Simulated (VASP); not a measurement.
# ZnGe3 (P6_3/mmc) in VASP: reference runs

Reference runs on ZnGe3: the cell as given and a disturbed copy.

All numbers are computed with VASP 6.6.1; they aren't measurements. Logs are shortened: lines on timing, memory, paths and dates and some standing lists are left out, and cuts for length are marked.

## Step 1: The structure

The structure is hexagonal, space group P6_3/mmc (No. 194). Conventional cell: a = 5.829 Å, b = 5.829 Å, c = 5.123 Å, α = 90.00°, β = 90.00°, γ = 120.00°. Ge (site symmetry mm2) has 8 Ge at 2.88 to 3.07 Å and 4 Zn at 2.91 to 3.05 Å as nearest neighbours. Around Zn (site symmetry -6m2) lie 12 Ge at 2.91 to 3.05 Å.

The cell comes from a database or a generator and needn't be the stable form of this composition.

## Step 2: Single point, PBE

Contents of INCAR:

```
  ALGO = Normal
  EDIFF = 1E-7
  ENCUT = 520
  GGA = PE
  ISIF = 2
  ISMEAR = -1
  LASPH = True
  LCHARG = False
  LREAL = False
  LWAVE = False
  NBANDS = 64
  NELM = 100
  PREC = Accurate
  SIGMA = 0.05
```

Contents of KPOINTS:

```
k-points
0
Gamma
  5 5 5
```

Contents of POSCAR:

```
ZnGe3
1.0
    5.8289217711      0.0000000000      0.0000000000
   -2.9144608855      5.0479943304      0.0000000000
    0.0000000000      0.0000000000      5.1227650000
Ge Zn
6 2
Direct
    0.1684205050      0.3368410100      0.2500000000
    0.1684205050      0.8315794950      0.2500000000
    0.6631589900      0.8315794950      0.2500000000
    0.8315794950      0.6631589900      0.7500000000
    0.8315794950      0.1684205050      0.7500000000
    0.3368410100      0.1684205050      0.7500000000
    0.3333333333      0.6666666667      0.7500000000
    0.6666666667      0.3333333333      0.2500000000
```

Potentials or basis: VASP PAW PBE potentials, release 64 (Ge_d, Zn).

The run is started by

```sh
$ cat potpaw_PBE.64/Ge_d/POTCAR potpaw_PBE.64/Zn/POTCAR > POTCAR
$ mpirun -np 1 vasp_std > vasp.out
```

OUTCAR:

```text
EDIFF = 1E-7
   ENCUT = 520
   GGA = PE
   ISIF = 2
   ISMEAR = -1
   LASPH = True
   LREAL = False
   NELM = 100
   PREC = Accurate

 ion  position               nearest neighbor table
   1  0.168  0.337  0.250-   2 2.88   3 2.88   8 2.91   8 2.91
   2  0.168  0.832  0.250-   1 2.88   3 2.88   8 2.91   8 2.91
   3  0.663  0.832  0.250-   1 2.88   2 2.88   8 2.91   8 2.91
   4  0.832  0.663  0.750-   5 2.88   6 2.88   7 2.91   7 2.91
   5  0.832  0.168  0.750-   4 2.88   6 2.88   7 2.91   7 2.91
   6  0.337  0.168  0.750-   4 2.88   5 2.88   7 2.91   7 2.91
   7  0.333  0.667  0.750-   6 2.91   4 2.91   5 2.91   5 2.91   6 2.91   4 2.91
   8  0.667  0.333  0.250-   3 2.91   1 2.91   2 2.91   2 2.91   3 2.91   1 2.91

  LATTYP: Found a hexagonal cell.
 ALAT       =     5.8289217711
 C/A-ratio  =     0.8788529339

  Lattice vectors:

 A1 = (   5.8289217711,   0.0000000000,   0.0000000000)
 A2 = (  -2.9144608855,   5.0479943304,   0.0000000000)
 A3 = (   0.0000000000,   0.0000000000,   5.1227650000)

Analysis of symmetry for initial positions (statically):
=====================================================================
 Subroutine PRICEL returns:
 Original cell was already a primitive cell.

 Routine SETGRP: Setting up the symmetry group for a
 hexagonal supercell.

 Subroutine GETGRP returns: Found 24 space group operations
 (whereof 12 operations were pure point group operations)
 out of a pool of 24 trial point group operations.

The static configuration has the point symmetry D_3d.
 The point group associated with its full space group is D_6h.

Analysis of symmetry for dynamics (positions and initial velocities):
=====================================================================
 Subroutine PRICEL returns:
 Original cell was already a primitive cell.

 Routine SETGRP: Setting up the symmetry group for a
 hexagonal supercell.

 Subroutine GETGRP returns: Found 24 space group operations
 (whereof 12 operations were pure point group operations)
 out of a pool of 24 trial point group operations.

The dynamic configuration has the point symmetry D_3d.
 The point group associated with its full space group is D_6h.

 Subroutine INISYM returns: Found 24 space group operations
 (whereof 12 operations are pure point group operations),
 and found     1 'primitive' translations

----------------------------------------------------------------------------------------

                                     Primitive cell

  volume of cell :     150.7341

  direct lattice vectors                    reciprocal lattice vectors
     5.828921771  0.000000000  0.000000000     0.171558315  0.099049240  0.000000000
    -2.914460886  5.047994330  0.000000000     0.000000000  0.198098479  0.000000000
     0.000000000  0.000000000  5.122765000     0.000000000  0.000000000  0.195207081

  length of vectors
     5.828921771  5.828921771  5.122765000     0.198098479  0.198098479  0.195207081

  position of ions in fractional coordinates (direct lattice)
     0.168420505  0.336841010  0.250000000
     0.168420505  0.831579495  0.250000000
     0.663158990  0.831579495  0.250000000
     0.831579495  0.663158990  0.750000000
     0.831579495  0.168420505  0.750000000
     0.336841010  0.168420505  0.750000000
     0.333333333  0.666666667  0.750000000
     0.666666667  0.333333333  0.250000000

  ion indices of the primitive-cell ions
   primitive index   ion index
                 1           1
                 2           2
                 3           3
                 4           4
                 5           5
                 6           6
                 7           7
                 8           8

----------------------------------------------------------------------------------------

 KPOINTS: k-points

Automatic generation of k-mesh.
 Grid dimensions read from file:
 generate k-points for:    5    5    5

 Generating k-lattice:

  Cartesian coordinates                     Fractional coordinates (reciprocal lattice)
     0.034311663  0.019809848  0.000000000     0.200000000 -0.000000000  0.000000000
     0.000000000  0.039619696  0.000000000     0.000000000  0.200000000  0.000000000
     0.000000000  0.000000000  0.039041416     0.000000000  0.000000000  0.200000000

  Length of vectors
     0.039619696  0.039619696  0.039041416

  Shift w.r.t. Gamma in fractional coordinates (k-lattice)
     0.000000000  0.000000000  0.000000000

 Subroutine IBZKPT returns following result:
 ===========================================

 Found     15 irreducible k-points:

 Following reciprocal coordinates:
            Coordinates               Weight
  0.000000  0.000000  0.000000      1.000000
  0.200000  0.000000  0.000000      6.000000
  0.400000  0.000000  0.000000      6.000000
  0.200000  0.200000  0.000000      6.000000
  0.400000  0.200000  0.000000      6.000000
  0.000000  0.000000  0.200000      2.000000
  0.200000  0.000000  0.200000     12.000000
  0.400000  0.000000  0.200000     12.000000
  0.200000  0.200000  0.200000     12.000000
  0.400000  0.200000  0.200000     12.000000
  0.000000  0.000000  0.400000      2.000000
  0.200000  0.000000  0.400000     12.000000
  0.400000  0.000000  0.400000     12.000000
  0.200000  0.200000  0.400000     12.000000
  0.400000  0.200000  0.400000     12.000000
   k-points           NKPTS =     15   k-points in BZ     NKDIM =     15   number of bands    NBANDS=     64
   number of dos      NEDOS =    301   number of ions     NIONS =      8
   total plane-waves  NPLWV =  92160
   dimension x,y,z NGX =    48 NGY =   48 NGZ =   40
   dimension x,y,z NGXF=    96 NGYF=   96 NGZF=   80
   ions per type =               6   2
   NGX,Y,Z   is equivalent  to a cutoff of  13.69, 13.69, 12.98 a.u.
   NGXF,Y,Z  is equivalent  to a cutoff of  27.38, 27.38, 25.96 a.u.
 SYSTEM =  unknown system
   PREC   = accura    normal or accurate (medium, high low for compatibility)
   ISTART =      0    job   : 0-new  1-cont  2-samecut
   ICHARG =      2    charge: 1-file 2-atom 10-const
   ISPIN  =      1    spin polarized calculation?
   LNONCOLLINEAR =      F non collinear calculations
   LSORBIT =      F    spin-orbit coupling
   LASPH  =      T    aspherical Exc in radial PAW
   ENCUT  =  520.0 eV  38.22 Ry    6.18 a.u.  10.84 10.84  9.52*2*pi/ulx,y,z
   NELM   =    100;   NELMIN=  2; NELMDL= -5     # of ELM steps
   EDIFF  = 0.1E-06   stopping-criterion for ELM
   LREAL  =      F    real-space projection
   EDIFFG = 0.1E-05   stopping-criterion for IOM
   NSW    =      0    number of steps for IOM
   IBRION =     -1    ionic relax: 0-MD 1-quasi-New 2-CG
   NFREE  =      0    steps in history (QN), initial steepest desc. (CG)
   ISIF   =      2    stress and relaxation
   ISYM   =      2    0-nonsym 1-usesym 2-fastsym
   POTIM  = 0.5000    time-step for ionic-motion
   TEBEG  =    0.0;   TEEND  =   0.0 temperature during run
   PSTRESS=    0.0 pullay stress
   NELECT =     108.0000    total number of electrons
   NUPDOWN=      -1.0000    fix difference up-down
   EMIN   =  10.00;   EMAX   =-10.00  energy-range for DOS
   EFERMI =   0.00;   METHOD = LEGACY
   ISMEAR =    -1;   SIGMA  =   0.05  broadening in eV -4-tet -1-fermi 0-gaus
   EFERMI_NEDOS =   21; number of points for ismear=-14 and -15
   IALGO  =     38    algorithm
   IMIX   =      4    mixing-type and parameters
     AMIX     =   0.40;   BMIX     =  1.00
     AMIX_MAG =   1.60;   BMIX_MAG =  1.00
  volume/ion in A,a.u.               =      18.84       127.15
  Fermi-wavevector in a.u.,A,eV,Ry     =   1.464914  2.768287 29.197751  2.145974
  Thomas-Fermi vector in A             =   2.580834
   LORBIT       =      0    0 simple, 1 ext, 2 COOP (PROOUT), +10 PAW based schemes
   GGA     = PE    functional components
   LHFCALC =     F    Hartree Fock is set to
   AEXX    =    0.0000 exact exchange contribution
   IVDW    =     0    specifies the selected vdW correction
   LEPSILON=     F    determine dielectric tensor
   LRPA    =     F    only Hartree local field effects (RPA)
 non-spin polarized calculation
  energy-cutoff  :      520.00
  volume of cell :      150.73
 maximum number of plane-waves:      4087
 NGX is ok and might be reduce to    48
   NGX = 21   NGY = 21   NGZ = 19

 number of electron     108.0000013 magnetization

 Free energy of the ion-electron system (eV)
  ---------------------------------------------------
  ext. energy  EPLUGINS =         0.00000000
  ---------------------------------------------------
  free energy    TOTEN  =       -26.98742637 eV

  energy without entropy =      -26.96268513  energy(sigma->0) =      -26.97505575

 E-fermi :   5.5961     XC(G=0): -11.1025

 val. band max:        5.5370470782   @ k =   0.4000   0.0000   0.4000
 cond. band min:       5.6267316693   @ k =   0.4000   0.2000   0.4000
 fundamental gap:      0.0896845911
 Fermi energy:         5.5960614220

 k-point     1 :       0.0000    0.0000    0.0000
  band No.  band energies     occupation
      1     -19.2285      2.00000
      2     -19.2127      2.00000
      3     -19.2127      2.00000
      4     -19.2037      2.00000
      5     -19.1962      2.00000
      6     -19.1920      2.00000
[... 56 lines left out ...]
     63      10.4408      0.00000
     64      10.4408      0.00000

 k-point     2 :       0.2000    0.0000    0.0000
  band No.  band energies     occupation
      1     -19.2206      2.00000
      2     -19.2088      2.00000
      3     -19.2013      2.00000
      4     -19.1974      2.00000
      5     -19.1913      2.00000
      6     -19.1883      2.00000
[... 56 lines left out ...]
     63       9.5222      0.00000
     64      10.3258      0.00000

 k-point     3 :       0.4000    0.0000    0.0000
  band No.  band energies     occupation
      1     -19.2129      2.00000
      2     -19.1959      2.00000
      3     -19.1874      2.00000
      4     -19.1805      2.00000
      5     -19.1723      2.00000
      6     -19.1704      2.00000
[... 793 lines left out ...]
     63       9.7699      0.00000
     64       9.9104      0.00000

 k-point    15 :       0.4000    0.2000    0.4000
  band No.  band energies     occupation
      1     -19.1990      2.00000
      2     -19.1945      2.00000
      3     -19.1846      2.00000
      4     -19.1794      2.00000
      5     -19.1711      2.00000
      6     -19.1710      2.00000
[... 56 lines left out ...]
     63       9.3948      0.00000
     64       9.7877      0.00000

------------------------ aborting loop because EDIFF is reached ----------------------------------------

  FORCE on cell =-STRESS in cart. coord.  units (eV):
  Direction    XX          YY          ZZ          XY          YZ          ZX
  --------------------------------------------------------------------------------------
  -------------------------------------------------------------------------------------
  Total       -0.5932200     -0.5932200      0.2744842     -0.0000000      0.0000000      0.0000000
  in kB       -6.3054320     -6.3054319      2.9175374     -0.0000000      0.0000000      0.0000000
  external PRESSURE =      -3.2311088 kB  Pullay stress =       0.0000000 kB

 VOLUME and BASIS-vectors are now :
 -----------------------------------------------------------------------------
  energy-cutoff  :      520.00
  volume of cell :      150.73
      direct lattice vectors                 reciprocal lattice vectors
     5.828921771  0.000000000  0.000000000     0.171558315  0.099049240  0.000000000
    -2.914460886  5.047994330  0.000000000     0.000000000  0.198098479  0.000000000
     0.000000000  0.000000000  5.122765000     0.000000000  0.000000000  0.195207081

 POSITION                                       TOTAL-FORCE (eV/Angst)
 -----------------------------------------------------------------------------------
      0.00000      1.70037      1.28069         0.000000      0.008573     -0.000000
     -1.44190      4.19781      1.28069         0.007424     -0.004286      0.000000
      1.44190      4.19781      1.28069        -0.007424     -0.004286      0.000000
      2.91446      3.34762      3.84207        -0.000000     -0.008573      0.000000
      4.35636      0.85019      3.84207        -0.007424      0.004286     -0.000000
      1.47256      0.85019      3.84207         0.007424      0.004286     -0.000000
     -0.00000      3.36533      3.84207        -0.000000      0.000000      0.000000
      2.91446      1.68266      1.28069        -0.000000     -0.000000      0.000000
 -----------------------------------------------------------------------------------
    total drift:                                0.000000     -0.000000      0.000000

  FREE ENERGIE OF THE ION-ELECTRON SYSTEM (eV)
  ---------------------------------------------------
  free  energy   TOTEN  =       -26.9874263706 eV

  energy  without entropy=      -26.9626851322  energy(sigma->0) =      -26.97505575
```

Wall time 2.1 min (1 thread of Intel Xeon Platinum 8488C (Sapphire Rapids), shared host); peak memory 0.33 GiB.

Results:

| Quantity | Value |
| --- | --- |
| Free energy | -26.9874 eV |
| Pressure | -0.3 GPa |
| Largest force | 0.009 eV/Å |
| Band gap on the k mesh | none (metal or under the smearing width) |

Forces in eV/Å, atoms in the order of the input:
```
Ge   0.000  0.009  0.000
Ge   0.007 -0.004  0.000
Ge  -0.007 -0.004  0.000
Ge   0.000 -0.009  0.000
Ge  -0.007  0.004  0.000
Ge   0.007  0.004  0.000
Zn   0.000  0.000  0.000
Zn   0.000  0.000  0.000
```

## Step 3: Single point, PBE (atoms moved at random, drawn with an rms of 0.05 Å)

Contents of INCAR:

```
PREC     = Accurate       # precision mode
ENCUT    = 520            # plane-wave cutoff, eV
EDIFF    = 1E-7           # SCF threshold, eV
ISMEAR   = -1             # smearing method
SIGMA    = 0.05           # smearing width, eV
LREAL    = F              # projectors in reciprocal space
LASPH    = T              # aspherical terms in the spheres
NELM     = 100            # most SCF steps
ALGO     = Normal         # electronic algorithm
ISIF     = 2              # what is computed and relaxed
LWAVE    = F              # write WAVECAR
LCHARG   = F              # write CHGCAR
GGA      = PE             # functional
NBANDS   = 64             # bands
```

Contents of KPOINTS:

```
regular mesh
0
Gamma
  5 5 5
```

Contents of POSCAR:

```
ZnGe3
1.0
    5.8289217711      0.0000000000      0.0000000000
   -2.9144608855      5.0479943304      0.0000000000
    0.0000000000      0.0000000000      5.1227650000
Ge Zn
6 2
Direct
    0.1612950000      0.3276240000      0.2495450000
    0.1689730000      0.8265970000      0.2588930000
    0.6582130000      0.8340620000      0.2534420000
    0.8346940000      0.6682610000      0.7445320000
    0.8318340000      0.1696860000      0.7495130000
    0.3362760000      0.1669100000      0.7490080000
    0.3284010000      0.6605570000      0.7516460000
    0.6728130000      0.3395920000      0.2566740000
```

Potentials or basis: VASP PAW PBE potentials, release 64 (Ge_d, Zn).

The run is started by

```sh
$ cat potpaw_PBE.64/Ge_d/POTCAR potpaw_PBE.64/Zn/POTCAR > POTCAR
$ mpirun -np 1 vasp_std > vasp.out
```

OUTCAR:

```text
PREC = Accurate
   ENCUT = 520
   EDIFF = 1E-7
   ISMEAR = -1
   LREAL = F
   LASPH = T
   NELM = 100
   ISIF = 2
   GGA = PE

 ion  position               nearest neighbor table
   1  0.161  0.328  0.250-   8 2.88   2 2.89   3 2.91   8 2.95
   2  0.169  0.827  0.259-   3 2.83   8 2.87   1 2.89   8 2.96
   3  0.658  0.834  0.253-   2 2.83   8 2.91   1 2.91   8 2.93
   4  0.835  0.668  0.745-   5 2.90   7 2.90   6 2.91   6 2.92   7 2.93
   5  0.832  0.170  0.750-   7 2.88   6 2.88   4 2.90   7 2.95
   6  0.336  0.167  0.749-   5 2.88   7 2.90   4 2.91   4 2.92   7 2.93
[... 1823 lines left out ...]
  Total       -0.4808427     -0.5936453      0.3515556     -0.0438013      0.0145780     -0.0177399
  in kB       -5.1109551     -6.3099522      3.7367421     -0.4655712      0.1549517     -0.1885605
  external PRESSURE =      -2.5613884 kB  Pullay stress =       0.0000000 kB

 VOLUME and BASIS-vectors are now :
 -----------------------------------------------------------------------------
  energy-cutoff  :      520.00
  volume of cell :      150.73
      direct lattice vectors                 reciprocal lattice vectors
     5.828921771  0.000000000  0.000000000     0.171558315  0.099049240  0.000000000
    -2.914460886  5.047994330  0.000000000     0.000000000  0.198098479  0.000000000
     0.000000000  0.000000000  5.122765000     0.000000000  0.000000000  0.195207081

 POSITION                                       TOTAL-FORCE (eV/Angst)
 -----------------------------------------------------------------------------------
     -0.01467      1.65384      1.27836         0.089134      0.016363     -0.048481
     -1.42415      4.17266      1.32625         0.007262      0.041023     -0.104074
      1.40583      4.21034      1.29832         0.000647     -0.059429     -0.071439
      2.91775      3.37338      3.81406        -0.052553     -0.027005      0.106516
      4.35415      0.85657      3.83958        -0.034553     -0.030802      0.070627
      1.47367      0.84256      3.83699         0.031497      0.035048      0.074723
     -0.01094      3.33449      3.85051         0.047992      0.032542      0.033063
      2.93205      1.71426      1.31488        -0.089428     -0.007739     -0.060936
 -----------------------------------------------------------------------------------
    total drift:                                0.001324      0.002291      0.000824

  FREE ENERGIE OF THE ION-ELECTRON SYSTEM (eV)
  ---------------------------------------------------
  free  energy   TOTEN  =       -26.9775817718 eV

  energy  without entropy=      -26.9525139519  energy(sigma->0) =      -26.96504786
```

OSZICAR:

```text
N       E                     dE             d eps       ncg     rms          rms(c)
DAV:   1     0.126498888117E+04    0.12650E+04   -0.48401E+04  9624   0.457E+03
DAV:   2     0.236692365497E+03   -0.10283E+04   -0.99904E+03  8064   0.119E+03
DAV:   3    -0.464896483519E+01   -0.24134E+03   -0.23541E+03  8232   0.283E+02
DAV:   4    -0.267853859240E+02   -0.22136E+02   -0.21610E+02  9360   0.893E+01
DAV:   5    -0.274586680198E+02   -0.67328E+00   -0.67187E+00  8880   0.184E+01    0.437E+00
DAV:   6    -0.270158893773E+02    0.44278E+00   -0.19587E+00  9904   0.162E+01    0.368E+00
DAV:   7    -0.269914887299E+02    0.24401E-01   -0.39779E-01  8768   0.431E+00    0.157E+00
DAV:   8    -0.269782604764E+02    0.13228E-01   -0.33370E-02  9688   0.219E+00    0.344E-01
DAV:   9    -0.269775309557E+02    0.72952E-03   -0.43696E-03  9224   0.184E+00    0.987E-02
DAV:  10    -0.269775472386E+02   -0.16283E-04   -0.15834E-03 10816   0.809E-01    0.404E-02
DAV:  11    -0.269775766880E+02   -0.29449E-04   -0.39434E-04  9344   0.245E-01    0.134E-02
DAV:  12    -0.269775809966E+02   -0.43086E-05   -0.57277E-05  8848   0.171E-01    0.747E-03
DAV:  13    -0.269775811731E+02   -0.17641E-06   -0.92528E-06  9688   0.936E-02    0.412E-03
DAV:  14    -0.269775816490E+02   -0.47591E-06   -0.34009E-06 10000   0.368E-02    0.107E-03
DAV:  15    -0.269775817843E+02   -0.13538E-06   -0.11593E-06  8488   0.216E-02    0.496E-04
DAV:  16    -0.269775817718E+02    0.12540E-07   -0.30949E-07  7040   0.726E-03
   1 F= -.26977582E+02 E0= -.26965048E+02  d E =-.250678E-01
```

stdout:

```text
POSCAR found type information on POSCAR GeZn
 POSCAR found :  2 types and       8 ions
 scaLAPACK will be used
 LDA part: xc-table for (Slater+PW92), standard interpolation
 POSCAR, INCAR and KPOINTS ok, starting setup
 FFT: planning ... GRIDC
 FFT: planning ... GRID_SOFT
 FFT: planning ... GRID
 WAVECAR not read
 entering main loop
```

It took 12 min on 1 thread of Intel Xeon Platinum 8488C (Sapphire Rapids), shared host; peak memory 0.57 GiB.

What came out:

| Property | Result |
| --- | --- |
| Free energy | -26.9776 eV |
| Pressure | -0.3 GPa |
| Largest force | 0.122 eV/Å |
| Band gap on the k mesh | none (metal or under the smearing width) |

Forces in eV/Å, atoms in the order of the input:
```
Ge   0.089  0.016 -0.048
Ge   0.007  0.041 -0.104
Ge   0.001 -0.059 -0.071
Ge  -0.053 -0.027  0.107
Ge  -0.035 -0.031  0.071
Ge   0.031  0.035  0.075
Zn   0.048  0.033  0.033
Zn  -0.089 -0.008 -0.061
```
